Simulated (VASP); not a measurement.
System: BaTiO3, space group P4/mmm.

It takes space group P4/mmm (No. 123, tetragonal). The conventional cell has a = 4.000 Å, b = 4.000 Å, c = 4.018 Å, α = 90.00°, β = 90.00°, γ = 90.00°. Nearest to Ba lie 12 O at 2.83 Å. Nearest to Ti lie 6 O at 2.00 to 2.01 Å. O has 2 Ti at 2.00 Å and 4 Ba at 2.83 Å nearest. Nearest to O lie 2 Ti at 2.01 Å and 4 Ba at 2.83 Å. Farther neighbours and most contacts between anions are not listed.

```xyz
5
Lattice="3.9998 0.0000 0.0000 0.0000 3.9998 0.0000 0.0000 0.0000 4.0180" Properties=species:S:1:pos:R:3 pbc="T T T"
Ba    0.0000    0.0000    0.0000
Ti    1.9999    1.9999    2.0090
O     0.0000    1.9999    2.0090
O     1.9999    0.0000    2.0090
O     1.9999    1.9999    0.0000
```

Computed with VASP 6.6.1: PBE, no spin polarisation; plane waves and PAW (Ba_sv_GW, Ti_sv, O). Settings: PAW datasets (Ba_sv_GW, Ti_sv, O), PAW release PBE 64, 8×8×8 k-mesh, ENCUT 520 eV, ISMEAR 0, SIGMA 0.01 eV.

Q: Predict the Born effective charge.

Neutrality makes the Born charges add up to zero. The most electronegative element, O, alone carries negative charge. Symmetry leaves 4 kinds of site among the 5 atoms, and equivalent atoms share their principal values. Mean Born effective charge: Ba1 2.76, Ti2 7.42, O3 -3.40, O5 -3.38 e.

Born effective charge (e), principal values of the symmetric part by kind of site:

```csv
atom,atoms with these values,low,middle,high,mean
Ba1,1,2.76,2.76,2.76,2.76
Ti2,1,7.37,7.44,7.44,7.42
O3,2,-5.91,-2.14,-2.14,-3.40
O5,1,-5.84,-2.16,-2.16,-3.38
```

In full for O5:

```
-2.16  0.00  0.00
 0.00 -2.16  0.00
 0.00  0.00 -5.84
```

Cost of the run (VASP, dielectric response, PBE, BaTiO3, 5 atoms, k-mesh 8×8×8, cutoff 520 eV): 14 min of wall time on 4 MPI ranks of AMD EPYC 7R43 (Zen 3), shared host.

[Lines on the potential files, build, host, timing and source positions are cut from VASP's logs without a mark.]

[Logs are printed without paths, hosts, clocks, repeated set-up lines and the standing remarks that a program may print on its own settings, such as how far it seeks lower states.]

[Hosts, paths, dates, database ids (printed as entryN), source tags and the programs' standing remarks are cut or masked in the printed files.]
